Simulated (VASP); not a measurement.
# ZnSnN2: structure and properties in VASP

Aim: relax ZnSnN2, then compute properties on the relaxed cell. The steps: relaxing cell and atoms (PBEsol), density, ELF and potential (PBEsol), band structure (PBEsol), density of states (PBEsol), electric field gradients (PBEsol) and band structure (PBEsol), changed input. The start is a computed cell from the Materials Project.

Calculated with VASP 6.6.1; PBEsol; plane waves and PAW (Zn, Sn_d, N).

### 1. Set-up

Before any relaxation, the start is as follows. Symmetry: Pna2_1, No. 33, orthorhombic system. Conventional cell: a = 5.854 Å, b = 6.737 Å, c = 5.481 Å, α = 90.00°, β = 90.00°, γ = 90.00°. Zn has 4 N at 2.05 to 2.07 Å nearest. Sn has 4 N at 2.06 to 2.08 Å nearest. Nearest to N lie 2 Zn at 2.05 to 2.07 Å and 2 Sn at 2.07 to 2.08 Å. Nearest to N lie 2 Zn at 2.05 Å and 2 Sn at 2.06 to 2.07 Å. Farther neighbours and most contacts between anions are not listed.

### 2. Relaxing cell and atoms (PBEsol)

The start need not lie at this functional's minimum. ISIF = 3 frees volume, shape and positions, and EDIFFG sets the threshold on forces and stress at which the search stops. PBEsol restores the gradient expansion of exchange and is tuned for the cells of solids.

Input file INCAR:

```
SYSTEM = ZnSnN2
PREC = Accurate
ENCUT = 520
EDIFF = 1E-06
NELM = 100
ISMEAR = 0
SIGMA = 0.05
LREAL = .FALSE.
ALGO = Normal
GGA = PS
NBANDS = 89
LORBIT = 11
LWAVE = .FALSE.
LCHARG = .FALSE.
KPAR = 4
NCORE = 2
IBRION = 2
NSW = 60
ISIF = 3
EDIFFG = -0.01
```

Input file POSCAR:

```
ZnSnN2
1.0
    5.8542731000      0.0000000000      0.0000000000
    0.0000000000      6.7374542000      0.0000000000
    0.0000000000      0.0000000000      5.4805833100
Zn Sn N
4 4 8
Direct
    0.5830626200      0.8749452500      0.9988123700
    0.4169373800      0.1250547500      0.4988123700
    0.9169373800      0.3749452500      0.4988123700
    0.0830626200      0.6250547500      0.9988123700
    0.5884004200      0.3750626400      0.9992746000
    0.4115995800      0.6249373600      0.4992746000
    0.9115995800      0.8750626400      0.4992746000
    0.0884004200      0.1249373600      0.9992746000
    0.5823959500      0.3743669400      0.3783547300
    0.4176040500      0.6256330600      0.8783547300
    0.9176040500      0.8743669400      0.8783547300
    0.0823959500      0.1256330600      0.3783547300
    0.5797158200      0.8757858300      0.3735593100
    0.4202841800      0.1242141700      0.8735593100
    0.9202841800      0.3757858300      0.8735593100
    0.0797158200      0.6242141700      0.3735593100
```

Input file KPOINTS:

```
Automatic mesh
0
Gamma
4 3 4
0 0 0
```

Potentials, in the order of the species: Zn, Sn_d and N (PBE family, release 64).

Started as:

```sh
mpirun -np 8 vasp_std
```

What it wrote:

```text
[banner, memory and clock lines left out]
running    8 mpi-ranks, on    1 nodes
 distrk:  each k-point on    2 cores,    4 groups
 distr:  one band on    2 cores,    1 groups

 POSCAR found type information on POSCAR ZnSnN
 POSCAR found :  3 types and      16 ions
|                                                                             |
|               ----> ADVICE to this user running VASP <----                  |
|                                                                             |
|     You enforced a specific xc type in the INCAR file but a different       |
|     [... a line on the potential file left out ...]
|     I HOPE YOU KNOW WHAT YOU ARE DOING!                                     |
|                                                                             |

 LDA part: xc-table for (Slater+PW92), standard interpolation
 POSCAR, INCAR and KPOINTS ok, starting setup
 FFT: planning ... GRIDC
 FFT: planning ... GRID_SOFT
 FFT: planning ... GRID
 WAVECAR not read
 entering main loop
       N       E                     dE             d eps       ncg     rms          rms(c)
DAV:   1     0.193053336301E+04    0.19305E+04   -0.62655E+04  3429   0.250E+03
DAV:   2     0.355248969750E+03   -0.15753E+04   -0.14967E+04  3204   0.744E+02
DAV:   3    -0.569865060683E+02   -0.41224E+03   -0.39060E+03  3411   0.275E+02
DAV:   4    -0.105144724547E+03   -0.48158E+02   -0.47096E+02  3740   0.975E+01
DAV:   5    -0.107445927584E+03   -0.23012E+01   -0.22818E+01  3712   0.223E+01    0.246E+01
DAV:   6    -0.916387036039E+02    0.15807E+02   -0.37810E+01  5821   0.791E+01    0.121E+01
DAV:   7    -0.933033572371E+02   -0.16647E+01   -0.20765E+01  3576   0.175E+01    0.845E+00
DAV:   8    -0.930628226104E+02    0.24053E+00   -0.32227E+00  4501   0.847E+00    0.359E+00
DAV:   9    -0.929063671221E+02    0.15646E+00   -0.46117E-01  4536   0.475E+00    0.125E+00
DAV:  10    -0.928923514373E+02    0.14016E-01   -0.13821E-01  4360   0.134E+00    0.518E-01
DAV:  11    -0.928925931845E+02   -0.24175E-03   -0.87378E-03  4592   0.544E-01    0.184E-01
DAV:  12    -0.928924565756E+02    0.13661E-03   -0.29824E-03  4280   0.445E-01    0.796E-02
DAV:  13    -0.928924952912E+02   -0.38716E-04   -0.49051E-04  4432   0.135E-01    0.703E-02
DAV:  14    -0.928924873510E+02    0.79402E-05   -0.60620E-05  3856   0.484E-02    0.452E-02
DAV:  15    -0.928924711021E+02    0.16249E-04   -0.79211E-05  4408   0.837E-02    0.390E-02
DAV:  16    -0.928924701010E+02    0.10011E-05   -0.11296E-05  4104   0.286E-02    0.121E-02
DAV:  17    -0.928924701691E+02   -0.68074E-07   -0.28391E-06  2656   0.622E-03
   1 F= -.92892470E+02 E0= -.92892405E+02  d E =-.928925E+02
 curvature:   0.00 expect dE= 0.000E+00 dE for cont linesearch  0.000E+00
 trial: gam= 0.00000 g(F)=  0.447E-02 g(S)=  0.158E-01 ort = 0.000E+00 (trialstep = 0.100E+01)
 search vector abs. value=  0.203E-01
 bond charge predicted
       N       E                     dE             d eps       ncg     rms          rms(c)
DAV:   1    -0.930804016858E+02   -0.18793E+00   -0.41999E+00  4049   0.204E+01    0.296E+00
DAV:   2    -0.929273091109E+02    0.15309E+00   -0.64312E-01  4178   0.104E+01    0.124E+00
DAV:   3    -0.929037774375E+02    0.23532E-01   -0.51349E-02  4536   0.217E+00    0.563E-01
DAV:   4    -0.928978457647E+02    0.59317E-02   -0.10767E-02  5096   0.102E+00    0.124E-01
DAV:   5    -0.928977977853E+02    0.47979E-04   -0.38720E-03  4240   0.372E-01    0.483E-02
DAV:   6    -0.928978240862E+02   -0.26301E-04   -0.51613E-04  3800   0.148E-01    0.324E-02
DAV:   7    -0.928978197311E+02    0.43551E-05   -0.78372E-05  3991   0.142E-01    0.130E-02
DAV:   8    -0.928978182705E+02    0.14606E-05   -0.19083E-05  3728   0.487E-02    0.386E-03
DAV:   9    -0.928978181285E+02    0.14200E-06   -0.15277E-06  2119   0.178E-02
   2 F= -.92897818E+02 E0= -.92897790E+02  d E =-.534796E-02
[...]
3 F= -.92899244E+02 E0= -.92899207E+02  d E =-.677414E-02
[...]
4 F= -.92899237E+02 E0= -.92899201E+02  d E =-.676683E-02
[...]
5 F= -.92901210E+02 E0= -.92901150E+02  d E =-.197345E-02
 trial-energy change:   -0.001973  1 .order   -0.001971   -0.003586   -0.000357
 step:   1.0462(harm=  1.0462)  dis= 0.00401  next Energy=   -92.901228 (dE=-0.199E-02)
 bond charge predicted
       N       E                     dE             d eps       ncg     rms          rms(c)
DAV:   1    -0.929012155267E+02   -0.48674E-05   -0.95269E-03  3248   0.349E-01    0.292E-02
DAV:   2    -0.929012319349E+02   -0.16408E-04   -0.22765E-04  3936   0.895E-02    0.965E-03
DAV:   3    -0.929012314599E+02    0.47500E-06   -0.22453E-05  3584   0.300E-02    0.986E-03
DAV:   4    -0.929012307655E+02    0.69441E-06   -0.13693E-06  2136   0.144E-02
   6 F= -.92901231E+02 E0= -.92901166E+02  d E =-.199376E-02
 curvature:  -0.65 expect dE=-0.418E-04 dE for cont linesearch -0.480E-06
 trial: gam=-0.04675 g(F)=  0.126E-04 g(S)=  0.517E-04 ort = 0.591E-04 (trialstep = 0.963E+00)
 search vector abs. value=  0.692E-04
 reached required accuracy - stopping structural energy minimisation
```

Wall time 6.2 min (8 MPI ranks of AMD EPYC 7R43, shared host); peak memory 2.2 GiB; 40 min of CPU time.

Lines that name or quote the potential files are left out of all logs, and their timing lines are given in words.

From OUTCAR (step 2):

```text
ion  position               nearest neighbor table
   1  0.583  0.875  0.999-  10 2.05  14 2.05  13 2.05  11 2.07   7 3.35   7 3.35   8 3.35   6 3.37
                             5 3.37   5 3.37   6 3.37
   2  0.417  0.125  0.499-   9 2.05  13 2.05  14 2.05  12 2.07   8 3.35   8 3.35   7 3.35   5 3.37
                             6 3.37   6 3.37   5 3.37
   3  0.917  0.375  0.499-  12 2.05  16 2.05  15 2.05   9 2.07   5 3.35   5 3.35   6 3.35   8 3.37
                             7 3.37   7 3.37   8 3.37
   4  0.083  0.625  0.999-  11 2.05  15 2.05  16 2.05  10 2.07   6 3.35   6 3.35   5 3.35   7 3.37
                             8 3.37   8 3.37   7 3.37
   5  0.588  0.375  0.999-  15 2.06  10 2.07  14 2.07   9 2.08   3 3.35   3 3.35   4 3.35   2 3.37
                             1 3.37   1 3.37   2 3.37   8 3.38   8 3.38   6 3.38   6 3.38
   6  0.412  0.625  0.499-  16 2.06   9 2.07  13 2.07  10 2.08   4 3.35   4 3.35   3 3.35   1 3.37
                             2 3.37   2 3.37   1 3.37   7 3.38   7 3.38   5 3.38   5 3.38
   7  0.912  0.875  0.499-  13 2.06  12 2.07  16 2.07  11 2.08   1 3.35   1 3.35   2 3.35   4 3.37
                             3 3.37   3 3.37   4 3.37   6 3.38   6 3.38   8 3.38   8 3.38
   8  0.088  0.125  0.999-  14 2.06  11 2.07  15 2.07  12 2.08   2 3.35   2 3.35   1 3.35   3 3.37
                             4 3.37   4 3.37   3 3.37   5 3.38   5 3.38   7 3.38   7 3.38
   9  0.582  0.374  0.378-   2 2.05   3 2.07   6 2.07   5 2.08
  10  0.418  0.626  0.878-   1 2.05   4 2.07   5 2.07   6 2.08
  11  0.918  0.874  0.878-   4 2.05   1 2.07   8 2.07   7 2.08
  12  0.082  0.126  0.378-   3 2.05   2 2.07   7 2.07   8 2.08
  13  0.580  0.876  0.374-   2 2.05   1 2.05   7 2.06   6 2.07
  14  0.420  0.124  0.874-   1 2.05   2 2.05   8 2.06   5 2.07
  15  0.920  0.376  0.874-   4 2.05   3 2.05   5 2.06   8 2.07
  16  0.080  0.624  0.374-   3 2.05   4 2.05   6 2.06   7 2.07

  LATTYP: Found a simple orthorhombic cell.
 ALAT       =     5.4805833100
 B/A-ratio  =     1.0681843097
 C/A-ratio  =     1.2293315910

 Subroutine GETGRP returns: Found  4 space group operations
 (whereof  1 operations were pure point group operations)

The static configuration has the point symmetry C_1 .
 The point group associated with its full space group is C_2v.

 Found     18 irreducible k-points:

   k-points           NKPTS =     18   k-points in BZ     NKDIM =     18   number of bands    NBANDS=     89

   dimension x,y,z NGX =    48 NGY =   50 NGZ =   42
   dimension x,y,z NGXF=    96 NGYF=  100 NGZF=   84

   ENCUT  =  520.0 eV  38.22 Ry    6.18 a.u.  10.89 12.53 10.19*2*pi/ulx,y,z

   NELECT =     144.0000    total number of electrons

 k-points in reciprocal lattice and weights: Automatic mesh
   0.00000000  0.00000000  0.00000000       0.021
   0.25000000  0.00000000  0.00000000       0.042
   0.50000000  0.00000000  0.00000000       0.021
   0.00000000  0.33333333  0.00000000       0.042
   0.25000000  0.33333333  0.00000000       0.083
   0.50000000  0.33333333  0.00000000       0.042
   0.00000000  0.00000000  0.25000000       0.042
   0.25000000  0.00000000  0.25000000       0.083
   0.50000000  0.00000000  0.25000000       0.042
[...]
0.25000000  0.33333333  0.50000000       0.083
   0.50000000  0.33333333  0.50000000       0.042

 average (electrostatic) potential at core
       1 -31.9944       2 -31.9944       3 -31.9944       4 -31.9944       5-100.6654
       6-100.6654       7-100.6654       8-100.6654       9 -62.4262      10 -62.4262
      11 -62.4262      12 -62.4262      13 -62.4208      14 -62.4208      15 -62.4208
      16 -62.4208

 E-fermi :   5.4156

 k-point     1 :       0.0000    0.0000    0.0000
  band No.  band energies     occupation
    ...
     68       4.4402      2.00000
     69       4.5346      2.00000
     70       5.2567      1.99999
     71       5.3028      1.99859
     72       5.3405      1.96646
     73       5.4902      0.03496
     74       8.0553      0.00000
     75       8.9405      0.00000
     76       9.4773      0.00000
     77      10.1759      0.00000
    ...

 k-point     2 :       0.2500    0.0000    0.0000
  band No.  band energies     occupation
    ...
     68       4.2034      2.00000
     69       4.2535      2.00000
     70       4.6108      2.00000
     71       5.1264      2.00000
     72       5.2200      2.00000
     73       6.7242      0.00000
     74       8.5907      0.00000
     75       8.6352      0.00000
     76       9.6455      0.00000
     77       9.8321      0.00000
    ...

 k-point     3 :       0.5000    0.0000    0.0000
  band No.  band energies     occupation
    ...
     68       4.3446      2.00000
     69       4.6920      2.00000
     70       4.6920      2.00000
     71       4.9483      2.00000
     72       4.9483      2.00000
     73       7.8212      0.00000
     74       7.8212      0.00000
     75       9.0747      0.00000
     76       9.0747      0.00000
     77       9.5381      0.00000
    ...

  Total        0.0509077      0.0503145      0.1096858      0.0000000      0.0000000      0.0000000
  in kB        0.3803416      0.3759103      0.8194855      0.0000000      0.0000000      0.0000000
  external PRESSURE =       0.5252458 kB  Pullay stress =       0.0000000 kB

  energy-cutoff  :      520.00
  volume of cell :      214.45
      direct lattice vectors                 reciprocal lattice vectors
     5.836065712  0.000000000  0.000000000     0.171348311  0.000000000  0.000000000
     0.000000000  6.720324561  0.000000000     0.000000000  0.148802337  0.000000000
     0.000000000  0.000000000  5.467760395     0.000000000  0.000000000  0.182890238

 POSITION                                       TOTAL-FORCE (eV/Angst)
 -----------------------------------------------------------------------------------
      3.40294      5.87989      5.46178         0.000488      0.001131      0.004110
      2.43313      0.84043      2.72790        -0.000488     -0.001131      0.004110
      5.35116      2.51973      2.72790        -0.000488      0.001131      0.004110
      0.48490      4.20060      5.46178         0.000488     -0.001131      0.004110
      3.43324      2.52055      5.46406         0.002994      0.001838     -0.001917
      2.40282      4.19977      2.73018        -0.002994     -0.001838     -0.001917
      5.32085      5.88071      2.73018        -0.002994      0.001838     -0.001917
      0.51521      0.83961      5.46406         0.002994     -0.001838     -0.001917
      3.40250      2.50913      2.07361         0.004099      0.002327      0.000120
      2.43356      4.21119      4.80749        -0.004099     -0.002327      0.000120
      5.35160      5.86929      4.80749        -0.004099      0.002327      0.000120
      0.48447      0.85103      2.07361         0.004099     -0.002327      0.000120
      3.37952      5.89202      2.03690        -0.000793     -0.001708     -0.002313
      2.45655      0.82831      4.77078         0.000793      0.001708     -0.002313
      5.37458      2.53186      4.77078         0.000793     -0.001708     -0.002313
      0.46148      4.18847      2.03690        -0.000793      0.001708     -0.002313
 -----------------------------------------------------------------------------------
    total drift:                                0.000000     -0.000000     -0.003008

  FREE ENERGIE OF THE ION-ELECTRON SYSTEM (eV)
  ---------------------------------------------------
  free  energy   TOTEN  =       -92.9012307655 eV

  energy  without entropy=      -92.9011021381  energy(sigma->0) =      -92.90116645

 reached required accuracy - stopping structural energy minimisation

 total charge
# of ion       s       p       d       tot
------------------------------------------
    1        0.509   0.540   9.847  10.897
    2        0.509   0.540   9.847  10.897
    3        0.509   0.540   9.847  10.897
    4        0.509   0.540   9.847  10.897
    5        1.028   1.254  10.245  12.527
    6        1.028   1.254  10.245  12.527
    7        1.028   1.254  10.245  12.527
    8        1.028   1.254  10.245  12.527
    9        1.237   2.424   0.000   3.661
   10        1.237   2.424   0.000   3.661
   11        1.237   2.424   0.000   3.661
   12        1.237   2.424   0.000   3.661
   13        1.238   2.427   0.000   3.665
   14        1.238   2.427   0.000   3.665
   15        1.238   2.427   0.000   3.665
   16        1.238   2.427   0.000   3.665
--------------------------------------------------
tot         16.047  26.583  80.370 123.000

[... 3 further parts left out ...]
```

CONTCAR:

```
ZnSnN2
   1.00000000000000
     5.8360657122553787    0.0000000000000000    0.0000000000000000
     0.0000000000000000    6.7203245607496678    0.0000000000000000
     0.0000000000000000    0.0000000000000000    5.4677603946526698
  Zn              Sn              N
     4     4     8
Direct
     0.5830873787378662    0.8749415131835457    0.9989062159531358
     0.4169126212621337    0.1250584868164543    0.4989062159531356
     0.9169126212621338    0.3749415131835457    0.4989062159531356
     0.0830873787378663    0.6250584868164543    0.9989062159531358
     0.5882806776091082    0.3750639218079416    0.9993234722624710
     0.4117193223908919    0.6249360781920584    0.4993234722624710
     0.9117193223908918    0.8750639218079416    0.4993234722624710
     0.0882806776091081    0.1249360781920584    0.9993234722624710
     0.5830128966238667    0.3733646601462227    0.3792424660051981
     0.4169871033761333    0.6266353398537774    0.8792424660051981
     0.9169871033761333    0.8733646601462226    0.8792424660051981
     0.0830128966238667    0.1266353398537773    0.3792424660051981
     0.5790743238527805    0.8767460612927462    0.3725288557791936
     0.4209256761472196    0.1232539387072538    0.8725288557791936
     0.9209256761472195    0.3767460612927462    0.8725288557791936
     0.0790743238527804    0.6232539387072538    0.3725288557791936
```

The gap is read on the k-mesh alone, so it is an upper bound where the band edges lie off the mesh. The PAW data sets were made with PBE, which is usual practice but a small mismatch for other functionals. The run keeps the 4 symmetry operations of its start, so it cannot find a distortion of lower symmetry.

Relaxation path:

```
step  energy less that of the first step (eV)  largest force (eV/Å)  pressure (GPa)  volume (Å³)
   1                                   0.0000                0.1091           -0.98       216.17
   2                                  -0.0053                0.0770            0.73       213.60
   3                                  -0.0068                0.0878            0.17       214.42
   4                                  -0.0068                0.0862            0.27       214.34
   5                                  -0.0087                0.0081            0.10       214.44
   6                                  -0.0088                0.0047            0.05       214.45
```

```
conventional cell, symmetrised  before  after  change
                         a (Å)   5.854  5.836  -0.3 %
                         b (Å)   6.737  6.720  -0.3 %
                         c (Å)   5.481  5.468  -0.2 %
              volume (Å³/atom)   13.51  13.40  -0.8 %
```

The relaxed structure:

```
Zn Sn N
1.0
     5.83607    0.00000    0.00000
     0.00000    6.72032    0.00000
     0.00000    0.00000    5.46776
Zn Sn N
4 4 8
Direct
  0.58309 0.87494 0.99891
  0.41691 0.12506 0.49891
  0.91691 0.37494 0.49891
  0.08309 0.62506 0.99891
  0.58828 0.37506 0.99932
  0.41172 0.62494 0.49932
  0.91172 0.87506 0.49932
  0.08828 0.12494 0.99932
  0.58301 0.37336 0.37924
  0.41699 0.62664 0.87924
  0.91699 0.87336 0.87924
  0.08301 0.12664 0.37924
  0.57907 0.87675 0.37253
  0.42093 0.12325 0.87253
  0.92093 0.37675 0.87253
  0.07907 0.62325 0.37253
```

A gap read on the k-mesh alone can miss the band edges.

This step gave:

| Item | Value |
| --- | --- |
| electrons | 144 |
| bands | 89 |
| irreducible k points | 18 |
| symmetry operations | 4 |
| free energy (TOTEN) | -92.9012 eV |
| energy at zero smearing | -92.9012 eV |
| Fermi energy | 5.416 eV |
| pressure | 0.05252 GPa |
| metallic | no |
| valence top at k | 0, 0, 0 |
| conduction bottom at k | 0, 0, 0 |
| least direct gap at k | 0, 0, 0 |
| SCF cycles over all ionic steps | 49 |
| gap on the k-mesh | 0.1497 eV |
| least direct gap on the k-mesh | 0.1497 eV |

It ends with a largest force of 0.005 eV/Å and a pressure of 0.05 GPa.

[end of part 1 of 6]

[Lines on the potential files, build, host, timing and source positions are cut from VASP's logs without a mark.]

[Logs are printed without paths, hosts, clocks, repeated set-up lines and the standing remarks that a program may print on its own settings, such as how far it seeks lower states.]

[Hosts, paths, dates, database ids (printed as entryN), source tags and the programs' standing remarks are cut or masked in the printed files.]

[A measured line is paired with the nearest computed mode of its activity, which favours agreement.]

[In band tables of VASP the shares of atoms and orbitals are scaled to a sum of 1 inside the atoms' spheres.]
